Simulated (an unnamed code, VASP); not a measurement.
# In5Cl9 (R-3c) in two plane-wave programs, part 2 of 3

Aim: how closely do two programs agree when they are given the same cell, functional and k mesh? Of the first pair: The structure shown is the start of the unnamed-code relaxation below; VASP solves that cell, so the two are compared at the walk's first step.

VASP 6.6.1 and the unnamed code.

So far: Set-up; the unnamed code: relaxation, LDA.

## (3) VASP: single point, LDA, start cell, pair 1

Level of this step: LDA; plane waves and PAW (In_d, Cl) (VASP).

The same cell, functional (in two slightly different forms), mesh and smearing now go to VASP, with its own data sets.

Lines of VASP's logs that name or quote its potential files are left out.

INCAR reads:

```
SYSTEM = In5Cl9
PREC = Accurate
ENCUT = 400
EDIFF = 1E-06
NELM = 120
ISMEAR = -1
SIGMA = 0.01
LREAL = .FALSE.
ALGO = Normal
GGA = PW92
NBANDS = 148
LORBIT = 11
LWAVE = .FALSE.
LCHARG = .FALSE.
ISIF = 2
LASPH = .TRUE.
GGA_COMPAT = .FALSE.
EFERMI = MIDGAP
KPAR = 4
```

POSCAR reads:

```
In5Cl9
1.0
    6.1925310000      3.5752600000      5.9476520000
   -6.1925310000      3.5752600000      5.9476520000
    0.0000000000     -7.1505190000      5.9476520000
In Cl
10 18
Direct
    0.1483264673      0.1483264673      0.1483264881
    0.3516734912      0.3516734912      0.3516735119
    0.8516734912      0.8516734912      0.8516735120
    0.6483264672      0.6483264672      0.6483264880
    0.5664893051      0.2499999792      0.9335106741
    0.2499999792      0.9335106533      0.5664893259
    0.9335106533      0.5664893051      0.2500000000
    0.4335106533      0.7499999792      0.0664893259
    0.7499999792      0.0664893051      0.4335106741
    0.0664893051      0.4335106533      0.7500000000
    0.4175457444      0.5786100266      0.7709954935
    0.5786100266      0.7709954727      0.4175457652
    0.7709954727      0.4175457444      0.5786100474
    0.7290044857      0.9213899318      0.0824542348
    0.9213899318      0.0824542140      0.7290045065
    0.0824542140      0.7290044857      0.9213899526
    0.5824542140      0.4213899318      0.2290045065
    0.4213899318      0.2290044857      0.5824542348
    0.2290044857      0.5824542140      0.4213899526
    0.2709954727      0.0786100266      0.9175457652
    0.2499999792      0.4068486210      0.0931513582
    0.0931513374      0.2499999792      0.4068486418
    0.4068486210      0.0931513374      0.2500000000
    0.7499999792      0.5931513374      0.9068486418
    0.9068486210      0.7499999792      0.5931513582
    0.5931513374      0.9068486210      0.7500000000
    0.9175457444      0.2709954727      0.0786100474
    0.0786100266      0.9175457444      0.2709954935
```

KPOINTS reads:

```
Automatic mesh
0
Gamma
3 3 3
0 0 0
```

PAW data sets: In_d and Cl (LDA family, release 64).

Run with:

```
$ mpirun -np 4 vasp_std
```

Numbers of over 12 decimals in the logs are rounded to 6 here.

Log:

```text
[banner, memory and clock lines left out]
running    4 mpi-ranks, on    1 nodes
 distrk:  each k-point on    1 cores,    4 groups
 distr:  one band on    1 cores,    1 groups

 POSCAR found type information on POSCAR InCl
 POSCAR found :  2 types and      28 ions
|                                                                             |
|               ----> ADVICE to this user running VASP <----                  |
|                                                                             |
|     You have a (more or less) 'large supercell' and for larger cells it     |
|     might be more efficient to use real-space projection operators.         |
|     Therefore, try LREAL= Auto in the INCAR file.                           |
|     Mind: For very accurate calculation, you might also keep the            |
|     reciprocal projection scheme (i.e. LREAL=.FALSE.).                      |
|                                                                             |

|                                                                             |
|               ----> ADVICE to this user running VASP <----                  |
|                                                                             |
|     You enforced a specific xc type in the INCAR file but a different       |
|     [... a line on the potential file left out ...]
|     I HOPE YOU KNOW WHAT YOU ARE DOING!                                     |
|                                                                             |

 LDA part: xc-table for (Slater(with rela. corr.)+PW92), standard interpolation
 POSCAR, INCAR and KPOINTS ok, starting setup
 FFT: planning ... GRIDC
 FFT: planning ... GRID_SOFT
 FFT: planning ... GRID
 WAVECAR not read
 entering main loop
       N       E                     dE             d eps       ncg     rms          rms(c)
DAV:   1     0.285923458044E+04    0.28592E+04   -0.93673E+04  1800   0.155E+03
DAV:   2     0.505994796354E+03   -0.23532E+04   -0.22922E+04  1912   0.432E+02
DAV:   3    -0.487721603883E+02   -0.55477E+03   -0.52985E+03  2228   0.222E+02
DAV:   4    -0.101784733617E+03   -0.53013E+02   -0.52528E+02  2312   0.688E+01
DAV:   5    -0.103404083814E+03   -0.16194E+01   -0.16138E+01  2448   0.128E+01    0.195E+01
DAV:   6    -0.989886529592E+02    0.44154E+01   -0.82651E+00  2632   0.167E+01    0.132E+01
DAV:   7    -0.984711355872E+02    0.51752E+00   -0.41237E+00  2528   0.940E+00    0.391E+00
DAV:   8    -0.984504257471E+02    0.20710E-01   -0.10041E+00  2656   0.582E+00    0.265E+00
DAV:   9    -0.984439229544E+02    0.65028E-02   -0.98254E-02  2568   0.145E+00    0.118E+00
DAV:  10    -0.984420328436E+02    0.18901E-02   -0.11556E-02  2680   0.475E-01    0.425E-01
DAV:  11    -0.984421431726E+02   -0.11033E-03   -0.67747E-03  2440   0.605E-01    0.930E-02
DAV:  12    -0.984421727719E+02   -0.29599E-04   -0.73367E-04  2456   0.196E-01    0.448E-02
DAV:  13    -0.984421795783E+02   -0.68065E-05   -0.16994E-04  2784   0.641E-02    0.285E-02
DAV:  14    -0.984421832650E+02   -0.36867E-05   -0.24919E-05  2160   0.195E-02    0.183E-02
DAV:  15    -0.984421823571E+02    0.90794E-06   -0.28084E-06  1480   0.679E-03
   1 F= -.98442182E+02 E0= -.98442182E+02  d E =0.000000E+00
```

Hardware: 4 MPI ranks of AMD EPYC 7R43 (Zen 3), shared host.

OUTCAR, selected parts (step 3):

```text
ion  position               nearest neighbor table
   1  0.148  0.148  0.148-  27 2.43  20 2.43  28 2.43  23 2.66  22 2.66  21 2.66   2 3.63
   2  0.352  0.352  0.352-  19 2.43  18 2.43  17 2.43  23 2.66  21 2.66  22 2.66   1 3.63
   3  0.852  0.852  0.852-  16 2.43  14 2.43  15 2.43  26 2.66  25 2.66  24 2.66   4 3.63
   4  0.648  0.648  0.648-  13 2.43  12 2.43  11 2.43  26 2.66  24 2.66  25 2.66   3 3.63
   5  0.566  0.250  0.934-
   6  0.250  0.934  0.566-
   7  0.934  0.566  0.250-
   8  0.434  0.750  0.066-
   9  0.750  0.066  0.434-
  10  0.066  0.434  0.750-
  11  0.418  0.579  0.771-   4 2.43
  12  0.579  0.771  0.418-   4 2.43
  13  0.771  0.418  0.579-   4 2.43
  14  0.729  0.921  0.082-   3 2.43
  15  0.921  0.082  0.729-   3 2.43
  16  0.082  0.729  0.921-   3 2.43
  17  0.582  0.421  0.229-   2 2.43
  18  0.421  0.229  0.582-   2 2.43
  19  0.229  0.582  0.421-   2 2.43
  20  0.271  0.079  0.918-   1 2.43
  21  0.250  0.407  0.093-   2 2.66   1 2.66
  22  0.093  0.250  0.407-   1 2.66   2 2.66
  23  0.407  0.093  0.250-   1 2.66   2 2.66
  24  0.750  0.593  0.907-   4 2.66   3 2.66
  25  0.907  0.750  0.593-   3 2.66   4 2.66
  26  0.593  0.907  0.750-   3 2.66   4 2.66
  27  0.918  0.271  0.079-   1 2.43
  28  0.079  0.918  0.271-   1 2.43

  LATTYP: Found a trigonal (rhomboedric) cell.
 ALAT       =     9.3007787998
 COS(alpha) =     0.1133998946

 Subroutine GETGRP returns: Found 12 space group operations
 (whereof  6 operations were pure point group operations)

The static configuration has the point symmetry S_6 .
 The point group associated with its full space group is D_3d.

 Found      6 irreducible k-points:

   k-points           NKPTS =      6   k-points in BZ     NKDIM =      6   number of bands    NBANDS=    148

   dimension x,y,z NGX =    64 NGY =   64 NGZ =   64
   dimension x,y,z NGXF=   128 NGYF=  128 NGZF=  128

   ENCUT  =  400.0 eV  29.40 Ry    5.42 a.u.  15.17 15.17 15.17*2*pi/ulx,y,z

   NELECT =     256.0000    total number of electrons

 k-points in reciprocal lattice and weights: Automatic mesh
   0.00000000  0.00000000  0.00000000       0.037
   0.33333333 -0.00000000 -0.00000000       0.222
   0.33333333  0.33333333 -0.00000000       0.222
  -0.33333333  0.33333333  0.00000000       0.222
   0.33333333  0.33333333  0.33333333       0.074
  -0.33333333  0.33333333  0.33333333       0.222

 average (electrostatic) potential at core
       1 -98.1257       2 -98.1257       3 -98.1257       4 -98.1257       5 -97.5278
       6 -97.5278       7 -97.5278       8 -97.5278       9 -97.5278      10 -97.5278
      11 -96.4585      12 -96.4585      13 -96.4585      14 -96.4585      15 -96.4585
      16 -96.4585      17 -96.4585      18 -96.4585      19 -96.4585      20 -96.4585
      21 -96.8587      22 -96.8587      23 -96.8587      24 -96.8587      25 -96.8587
      26 -96.8587      27 -96.4585      28 -96.4585

 E-fermi :   2.5747

 k-point     1 :       0.0000    0.0000    0.0000
  band No.  band energies     occupation
    ...
    124       0.8061      2.00000
    125       1.1727      2.00000
    126       1.1727      2.00000
    127       1.1788      2.00000
    128       1.1788      2.00000
    129       4.0888      0.00000
    130       4.2200      0.00000
    131       4.5781      0.00000
    132       5.0083      0.00000
    133       5.4392      0.00000
    ...

 k-point     2 :       0.3333   -0.0000   -0.0000
  band No.  band energies     occupation
    ...
    124       0.7581      2.00000
    125       0.9529      2.00000
    126       1.0952      2.00000
    127       1.1741      2.00000
    128       1.1755      2.00000
    129       4.2630      0.00000
    130       4.3460      0.00000
    131       4.5621      0.00000
    132       4.7749      0.00000
    133       5.3630      0.00000
    ...

 k-point     3 :       0.3333    0.3333   -0.0000
  band No.  band energies     occupation
    ...
    124       0.9564      2.00000
    125       0.9880      2.00000
    126       1.0653      2.00000
    127       1.1023      2.00000
    128       1.2022      2.00000
    129       4.2163      0.00000
    130       4.3933      0.00000
    131       4.6363      0.00000
    132       4.7178      0.00000
    133       5.2927      0.00000
    ...

  Total      -13.3272041    -13.3272058    -12.5751465      0.0000000     -0.0000007      0.0000000
  in kB      -27.0257062    -27.0257096    -25.5006387      0.0000000     -0.0000014      0.0000000
  external PRESSURE =     -26.5173515 kB  Pullay stress =       0.0000000 kB

  energy-cutoff  :      400.00
  volume of cell :      790.08
      direct lattice vectors                 reciprocal lattice vectors
     6.192531000  3.575260000  5.947652000     0.080742430  0.046616661  0.056044523
    -6.192531000  3.575260000  5.947652000    -0.080742430  0.046616661  0.056044523
     0.000000000 -7.150519000  5.947652000     0.000000000 -0.093233321  0.056044531

 POSITION                                       TOTAL-FORCE (eV/Angst)
 -----------------------------------------------------------------------------------
      0.00000     -0.00000      2.64658        -0.000000      0.000000      0.061591
      0.00000      0.00000      6.27489        -0.000000     -0.000000     -0.061591
      0.00000      0.00000     15.19637        -0.000000     -0.000000     -0.061591
      0.00000      0.00000     11.56806        -0.000000      0.000000      0.061591
      1.95987     -3.75592     10.40839        -0.064037     -0.110915      0.000000
     -4.23266      0.18067     10.40839        -0.064037      0.110915      0.000000
      2.27279      3.57526     10.40839         0.128074     -0.000000      0.000000
     -1.95987      3.75593      7.43456         0.064037      0.110915      0.000000
      4.23266     -0.18066      7.43456         0.064037     -0.110915      0.000000
     -2.27279     -3.57526      7.43456        -0.128074     -0.000000      0.000000
     -0.99740     -1.95150     10.51040         0.053568      0.036588      0.113626
     -1.19135      1.83952     10.51040         0.004902     -0.064685      0.113626
      2.18875      0.11198     10.51040        -0.058470      0.028097      0.113626
     -1.19135      5.31100     10.30638         0.004902      0.064685     -0.113626
      5.19514     -1.62376     10.30638         0.053568     -0.036588     -0.113626
     -4.00378     -3.68724     10.30638        -0.058470     -0.028097     -0.113626
      0.99740      1.95150      7.33255        -0.053568     -0.036588     -0.113626
      1.19135     -1.83952      7.33255        -0.004902      0.064685     -0.113626
     -2.18875     -0.11198      7.33255         0.058470     -0.028097     -0.113626
      1.19135     -5.31100      7.53657        -0.004902     -0.064685      0.113626
     -0.97129      1.68232      4.46074         0.072729     -0.125971      0.000000
     -0.97129     -1.68232      4.46074         0.072729      0.125971      0.000000
      1.94258      0.00000      4.46074        -0.145459     -0.000000      0.000000
      0.97129     -1.68232     13.38222        -0.072729      0.125971      0.000000
      0.97129      1.68232     13.38222        -0.072729     -0.125971      0.000000
     -1.94258      0.00000     13.38222         0.145459     -0.000000      0.000000
      4.00378      3.68724      7.53657         0.058470      0.028097      0.113626
     -5.19514      1.62376      7.53657        -0.053568      0.036588      0.113626
 -----------------------------------------------------------------------------------
    total drift:                                0.000611      0.001579      0.002682

  FREE ENERGIE OF THE ION-ELECTRON SYSTEM (eV)
  ---------------------------------------------------
  free  energy   TOTEN  =       -98.4421823571 eV

  energy  without entropy=      -98.4421823571  energy(sigma->0) =      -98.44218236

 total charge
# of ion       s       p       d       tot
------------------------------------------
    1        0.702   0.621   9.986  11.308
    2        0.702   0.621   9.986  11.308
    3        0.702   0.621   9.986  11.308
    4        0.702   0.621   9.986  11.308
    5        1.215   0.091   9.841  11.147
    6        1.215   0.091   9.841  11.147
    7        1.215   0.091   9.841  11.147
    8        1.215   0.091   9.841  11.147
    9        1.215   0.091   9.841  11.147
   10        1.215   0.091   9.841  11.147
   11        1.600   3.473   0.000   5.074
   12        1.600   3.473   0.000   5.074
   13        1.600   3.473   0.000   5.074
   14        1.600   3.473   0.000   5.074
   15        1.600   3.473   0.000   5.074
   16        1.600   3.473   0.000   5.074
   17        1.600   3.473   0.000   5.074
   18        1.600   3.473   0.000   5.074
   19        1.600   3.473   0.000   5.074
   20        1.600   3.473   0.000   5.074
   21        1.604   3.477   0.000   5.080
   22        1.604   3.477   0.000   5.080
   23        1.604   3.477   0.000   5.080
   24        1.604   3.477   0.000   5.080
   25        1.604   3.477   0.000   5.080
   26        1.604   3.477   0.000   5.080
   27        1.600   3.473   0.000   5.074
   28        1.600   3.473   0.000   5.074
--------------------------------------------------
tot         38.925  65.571  98.991 203.487

[... 3 further parts left out ...]
```

The run ends at a pressure of -2.65 GPa, with forces up to 0.15 eV/Å.

## (4) Side by side

Known differences besides the potentials themselves: the cutoff is 420 eV in the unnamed code and 400 eV in VASP; VASP's log shows a relativistic correction to its local exchange, the unnamed code's none. Total energies have different zeros and are not compared.

Forces on 10 of the 28 atoms, those with the largest forces and the largest differences (eV/Å; atoms numbered as in POSCAR):

```csv
atom,"unnamed code x, y, z","VASP x, y, z"
In1,"0.000, 0.000, 0.071","0.000, 0.000, 0.062"
In2,"0.000, 0.000, -0.071","0.000, 0.000, -0.062"
In3,"0.000, 0.000, -0.071","0.000, 0.000, -0.062"
In6,"-0.066, 0.114, 0.000","-0.064, 0.111, 0.000"
Cl21,"0.073, -0.127, 0.000","0.073, -0.126, 0.000"
Cl22,"0.073, 0.127, 0.000","0.073, 0.126, 0.000"
Cl23,"-0.147, 0.000, 0.000","-0.145, 0.000, 0.000"
Cl24,"-0.073, 0.127, 0.000","-0.073, 0.126, 0.000"
Cl25,"-0.073, -0.127, 0.000","-0.073, -0.126, 0.000"
Cl26,"0.147, 0.000, 0.000","0.145, 0.000, 0.000"
```

The forces differ by 2.3 meV/Å r.m.s., which is 3.1 % of the r.m.s. force of 0.073 eV/Å (both taken over all components).

## (5) the unnamed code: relaxation, LDA

This run makes the geometry at which the two programs are then compared. The cell compared in this pair holds 693.75 Å³, against 790.08 Å³ for the pair before.

The structure compared here is the end of the unnamed-code relaxation.

This is the run of step 2 again, met here at its other cell.

(Part 2 of 3 ends here.)

[Lines on the potential files, build, host, timing and source positions are cut from VASP's logs without a mark.]

[Logs are printed without paths, hosts, clocks, repeated set-up lines and the standing remarks that a program may print on its own settings, such as how far it seeks lower states.]

[Hosts, paths, dates, database ids (printed as entryN), source tags and the programs' standing remarks are cut or masked in the printed files.]

[VASP runs that did not converge can be left out without a line of their own.]
